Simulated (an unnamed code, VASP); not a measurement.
**BaTe: VASP beside the unnamed code**

Wanted: the spread between two codes on one cell, functional and k mesh. The cell is taken from a series of VASP runs on this material, whose earlier steps may have relaxed, scaled or displaced it; both programs get it as it stands.

Main program and level: unnamed code; plane waves, with VASP 6.6.1 beside it; band structure at PBE0.

## 1. Starting point

It takes space group Fm-3m (No. 225, cubic). Conventional cell: a = 6.986 Å, b = 6.986 Å, c = 6.986 Å, α = 90.00°, β = 90.00°, γ = 90.00°. Ba has 6 Te at 3.49 Å nearest. Nearest to Te lie 6 Ba at 3.49 Å. Farther neighbours and most contacts between anions are not listed.

## 2. The unnamed code: band structure, PBE0

The unnamed code runs on its default PAW (the set named soft_2) files.

Levels along a path test the potential and the projectors away from the mesh points.

input.yaml

```yaml
crystal:
  lattice:
    - [0.0, 3.493, 3.493]
    - [3.493, 0.0, 3.493]
    - [3.493, 3.493, 0.0]
  atoms:
    - { symbol: Ba, position: [0.0, 0.0, 0.0] }
    - { symbol: Te, position: [0.5, 0.5, 0.5] }
hamiltonian:
  xc: pbe0
  pseudopotentials: { kind: paw }
kpoints:
  mp_grid: { grid: [4, 4, 4] }
  band_path:
    path:
      - [0.0, 0.0, 0.0]
      - [0.5, 0.0, 0.5]
      - [0.5, 0.22222, 0.72222]
      - [0.40278, 0.34722, 0.75]
      - [0.125, 0.125, 0.25]
      - [0.27778, 0.27778, 0.27778]
      - [0.55556, 0.38889, 0.55556]
      - [0.58333, 0.25, 0.66667]
      - [0.5, 0.30556, 0.69444]
      - [0.48611, 0.48611, 0.52778]
      - [0.625, 0.25, 0.625]
      - [0.5, 0.0, 0.5]
    npoints: 1
scf:
  occupations: { method: gaussian, width: 0.03 }
  n_extra_bands: 7
output:
  forces: true
  stress: true
  eigenvalues: true
```

Command:

```bash
$ dft run input.yaml --threads 4 --pin off --max-ram 9216MiB --backend cpu --events-out ev --progress --plain --runs-dir out
```

Numbers of over 12 decimals in the logs are rounded to 6 here.

Log:

```text
Warning: output.stress: scf.convergence.dr2_threshold = 1e-7 eV (the SCF's general default) is looser than the 2e-10 eV advised for a printed stress (1e-10 eV for each atom of the cell: 2). What an SCF threshold leaves in a stress goes as its square root, and in the free energy as the threshold itself, and one threshold admits the most on a small cell: [figures from the program's tests cut] Set scf.convergence.dr2_threshold to 2e-10 eV or tighter. The threshold is an SCF's pass mark: one that does not reach it within its budget of iterations ends unconverged, or closes short of it on a stop that the run arms, and scf.convergence.dr2_threshold's page says what that costs each kind of run
Warning: output.stress: scf.exx.energy_threshold = 1e-6 eV is looser than the 2e-8 eV advised for a stress under a hybrid functional (1e-8 eV for each atom of the cell: 2). Every SCF of the exchange loop can meet its threshold on dr2 while the loop round them stops early: no threshold on dr2 bounds what that leaves in the stress. Set scf.exx.energy_threshold to 2e-8 eV or tighter. The threshold is the loop's pass mark: a loop that does not reach it within its budget of cycles ends unconverged, and scf.exx.energy_threshold's page has the law
scf.n_extra_bands = 7 over 13 filled bands (N_el = 26.0): the run solves 20 bands
Engine: dft, x86_64-unknown-linux-gnu
Pseudopotentials: kind: paw
Pseudopotential: Ba, paw, valence charge 10, recommended cutoff 420 eV (normal), Ba.paw
Pseudopotential: Te, paw, valence charge 16, recommended cutoff 420 eV (normal), Te.paw
Functional definition: PBE0
  parameter a = 0.25
  parameter kappa = 0.804
  parameter beta = 0.066725
  exchange = (1 - a)*pbe_x(kappa = kappa, mu = beta*pi^2/3) + a*exact_x
  correlation = pbe_c(beta = beta)
Crystal: 2 atoms, lattice volume = 85.237 Å³
Basis set: ecut = 420 eV, 1687 PW (Γ), exchange–correlation on 72×72×72 points (8 copies of the dense FFT grid, shifted against one another)
Bands: 20, of which v1, the nominal top of the filled ones, is band 13 counted from 1 (12 counted from 0)
Symmetry: 48 space group operations
Space group: Fm-3m (ITA 225), of the structure as read, at distance tolerance 4.4e-5 Å
k-points: 8 of 64
Non-local potential: Ba, projectors of the file, l = 0: 3, l = 1: 2, l = 2: 2, l = 3: 2
Non-local potential: Te, projectors of the file, l = 0: 2, l = 1: 2, l = 2: 2, l = 3: 2
PAW form: soft (Blöchl's): semilocal exchange-correlation on the pseudo side does not see the compensation charge
PAW frozen core: Ba, regenerated for the run's functional, and the local potential with it (the file was generated under x = pbe(κ = 0.804, μ = 0.219515), c = pbe(β = 0.066725))
PAW frozen core: Te, regenerated for the run's functional, and the local potential with it (the file was generated under x = pbe(κ = 0.804, μ = 0.219515), c = pbe(β = 0.066725))
PAW one-centre angular grid: Ba, 194 points (default); XC on 64 Gauss nodes
PAW one-centre angular grid: Te, 590 points (default); XC on 64 Gauss nodes
Initial density: superposition of atomic densities (neutral atoms: chi_scale 0, normalization atom), corrected by the library's trained network
Initial wavefunctions: pseudopotential atomic-orbital guess
Functional: x = pbe(κ = 0.804, μ = 0.219515), c = pbe(β = 0.066725), warm-up for x = 0.75 pbe(κ = 0.804, μ = 0.219515) + 0.25 exact, c = pbe(β = 0.066725)
SCF iter   1: F=—  HF=-12933.120456 eV  |F-HF|=—  |Δ(HF+E_count)|=         —  Δρ=7.28e-4  dr2=1.07e-3  ethr=1.77e-3  ⟨swp⟩=15.4  Hψ=987  notcnv=1
preconditioner: auto → none  [insulator: Δε(μ)=1.561 eV  Ē_g=12.178 eV  σ=0.030 eV  W_gap=1.00  n_scr=14 (ndim 8)  ℏωp=15.0 eV  f_vac=0.011  D(μ)=0.00/eV (n_scr^D=0)]
iter 2 solved again at ethr=1.89e-7 eV; its pass at ethr=4.10e-6 eV (dr2=4.92e-5 eV) is discarded
SCF iter   2: F=-12933.121142 eV  HF=-12933.121133 eV  |F-HF|=9.55e-6  |Δ(HF+E_count)|=   6.77e-4  Δρ=2.63e-4  dr2=5.20e-5  ethr=1.89e-7  ⟨swp⟩=3.5  Hψ=868  notcnv=0  defer=1
SCF 1 stopped early in 2 iterations: F = -12933.121142 eV  dr2 = 5.20e-5
  greatest PAW one-centre occupation: 0.998 electrons in one spin orbital (limit 2), on the Te atom at site 1 (counted from 0), in its partial waves of l = 2
Initial density: handed on by an earlier stage of this run
Initial wavefunctions: those handed on with the density
Functional: x = 0.75 pbe(κ = 0.804, μ = 0.219515) + 0.25 exact, c = pbe(β = 0.066725)
Frozen-core exchange: fock
SCF iter   1: F=—  HF=-12940.857919 eV  |F-HF|=—  |Δ(HF+E_count)|=         —  Δρ=2.38e-3  dr2=1.01e-2  ethr=2.00e-6  ⟨swp⟩=11.6  Hψ=909  notcnv=0
preconditioner: auto → none  [insulator: Δε(μ)=2.955 eV  Ē_g=14.466 eV  σ=0.030 eV  W_gap=1.00  n_scr=14 (ndim 8)  ℏωp=15.0 eV  f_vac=0.011  D(μ)=0.00/eV (n_scr^D=0)]
SCF iter   2: F=—  HF=-12940.853946 eV  |F-HF|=—  |Δ(HF+E_count)|=   3.97e-3  Δρ=9.42e-4  dr2=1.20e-3  ethr=2.00e-6  ⟨swp⟩=5.0  Hψ=561  notcnv=0
SCF iter   3: F=—  HF=-12940.859387 eV  |F-HF|=—  |Δ(HF+E_count)|=   5.44e-3  Δρ=6.79e-4  dr2=3.54e-4  ethr=1.87e-6  ⟨swp⟩=5.0  Hψ=515  notcnv=0  defer=2
SCF iter   4: F=—  HF=-12940.859336 eV  |F-HF|=—  |Δ(HF+E_count)|=   5.07e-5  Δρ=2.77e-4  dr2=6.11e-5  ethr=1.25e-6  ⟨swp⟩=3.0  Hψ=289  notcnv=0  defer=2
SCF iter   5: F=—  HF=-12940.859469 eV  |F-HF|=—  |Δ(HF+E_count)|=   1.33e-4  Δρ=5.81e-5  dr2=6.33e-6  ethr=1.52e-7  ⟨swp⟩=4.5  Hψ=385  notcnv=0  defer=2
SCF iter   6: F=-12940.859469 eV  HF=-12940.859469 eV  |F-HF|=6.33e-8  |Δ(HF+E_count)|=   5.40e-7  Δρ=8.37e-6  dr2=2.42e-6  ethr=1.53e-8  ⟨swp⟩=3.9  Hψ=357  notcnv=0  defer=2
SCF 2 stopped early in 6 iterations: F = -12940.859469 eV  dr2 = 2.42e-6
hybrid outer 1: dexx = +6.296e-3 eV, tail = 4.94e-5 eV
Frozen-core exchange: fock
SCF iter   1: F=—  HF=-12940.859536 eV  |F-HF|=—  |Δ(HF+E_count)|=         —  Δρ=2.16e-5  dr2=8.79e-7  ethr=9.49e-7  ⟨swp⟩=6.9  Hψ=412  notcnv=0
preconditioner: auto → none  [insulator: Δε(μ)=2.931 eV  Ē_g=14.472 eV  σ=0.030 eV  W_gap=1.00  n_scr=14 (ndim 8)  ℏωp=15.0 eV  f_vac=0.013  D(μ)=0.00/eV (n_scr^D=0)]
SCF iter   2: F=—  HF=-12940.859536 eV  |F-HF|=—  |Δ(HF+E_count)|=   1.02e-7  Δρ=8.04e-6  dr2=5.70e-8  ethr=3.14e-9  ⟨swp⟩=4.1  Hψ=409  notcnv=0
SCF iter   3: F=—  HF=-12940.859536 eV  |F-HF|=—  |Δ(HF+E_count)|=   1.76e-7  Δρ=4.89e-6  dr2=2.90e-8  ethr=9.49e-11  ⟨swp⟩=5.2  Hψ=550  notcnv=0  defer=2
SCF iter   4: F=-12940.859536 eV  HF=-12940.859536 eV  |F-HF|=2.46e-10  |Δ(HF+E_count)|=   6.65e-9  Δρ=1.87e-6  dr2=1.51e-9  ethr=9.49e-11  ⟨swp⟩=3.1  Hψ=300  notcnv=0
SCF 3 converged in 4 iterations: F = -12940.859536 eV  dr2 = 1.51e-9
  Residual-converged pass: ⟨swp⟩=4.0  Hψ=386  notcnv=0  max |occ|·‖R‖ = 2.4e-6 eV (tolerance 2.4e-6 eV)  dr2=1.46e-9  dr2_onsite=1.44e-10  max |Δocc| = 0.0e0
hybrid outer 2: dexx = +2.459e-7 eV, tail = 9.11e-9 eV, Δε = 1.55e-3 eV (about 5.02e-5 eV left of the loop's levels)
NSCF: frozen V_eff on 12 k-points
hybrid SCF converged: 2 outer / 10 inner (+2 warm-up), last move |dexx| = 2.46e-7 eV, tail = 9.11e-9 eV
Stability not checked: this state was not tested for a lower state beside it, because the functional holds exact exchange (a hybrid, or Hartree-Fock), whose exchange loop this test does not read (fock_operator; see scf.lower_state_search)
Free energy (F): -12940.859537 eV
Frozen-core exchange: fock
Harris-Foulkes:  -12940.859537 eV  (|F-HF|=2.46e-10)
Internal energy: -12940.859537 eV  (E = F + TS)
E sigma→0 (E₀):  -12940.859537 eV
Fermi energy:    7.092788 eV
--- Per-component energies (eV) ---
  E_band       = -388.445512
  E_kinetic    = 349.531098
  E_local      = -1840.346068  (includes V_loc(G=0)·N_el)
  E_nonlocal   = -254.372058
  E_hartree    = 1036.193808
  E_xc         = -226.411581
  E_vxc        = -186.746065  (∫ρ·V_xc dr)
  E_exx        = -74.948702  (= α·E_x^exact, valence–valence)
  E_paw        = -9888.628728  (= ΣΔE_a)
  E_vpaw       = -379.002221  (= ΣTr[D̂ρ^β])
  E_aug_tail   = -0.000179  (compensation charges beyond the density's cutoff)
  E_ewald      = -2041.556240
  E_core_change = -0.320884  (= ΣΔE_core)
  E_smearing   = -0.000000  (= −TS)
  E_closure    = -0.000003  (closes the sum)
  Σ components = -12940.859537   (vs F -12940.859537, Δ=0.00e0)
--- Forces (eV/Å), atoms counted from 1 ---
  atom   1  Ba    -0.00000000     0.00000000     0.00000000
  atom   2  Te     0.00000000     0.00000000    -0.00000000
  max |Σ_I F_I| component: 8.68e-30 eV/Å
--- Stress (GPa, compression-positive) ---
        0.825527       0.000000      -0.000000
        0.000000       0.825527      -0.000000
        0.000000      -0.000000       0.825527
  P = ⅓ Tr σ = 0.8255 GPa (8.255 kbar)
--- Band table (eV; the first three rows and the last of 8) ---
  k-point 0: bands = [... 9 lower, -4.8344, 5.6275, 5.6275, 5.6275, 10.0739, 10.1393, 10.1393, 10.1393, ... 3 higher]
  k-point 1: bands = [... 9 lower, -4.3627, 4.1738, 4.9373, 4.9373, 10.2492, 10.9048, 10.9048, 12.0931, ... 3 higher]
  k-point 2: bands = [... 9 lower, -3.9258, 3.1770, 4.4334, 4.4334, 11.1877, 12.1610, 12.3548, 12.3548, ... 3 higher]
  k-point 7: bands = [... 9 lower, -4.3267, 4.2487, 4.6017, 4.6017, 10.6854, 10.6854, 12.1289, 12.5689, ... 3 higher]
```

It took 61 s on 4 threads of Intel Xeon Platinum 8375C at 2.90GHz (Ice Lake), shared host; peak memory 1.1 GiB.

(Part 1 of 2 ends here.)

[Lines on the potential files, build, host, timing and source positions are cut from VASP's logs without a mark.]

[Logs are printed without paths, hosts, clocks, repeated set-up lines and the standing remarks that a program may print on its own settings, such as how far it seeks lower states.]

[Hosts, paths, dates, database ids (printed as entryN), source tags and the programs' standing remarks are cut or masked in the printed files.]
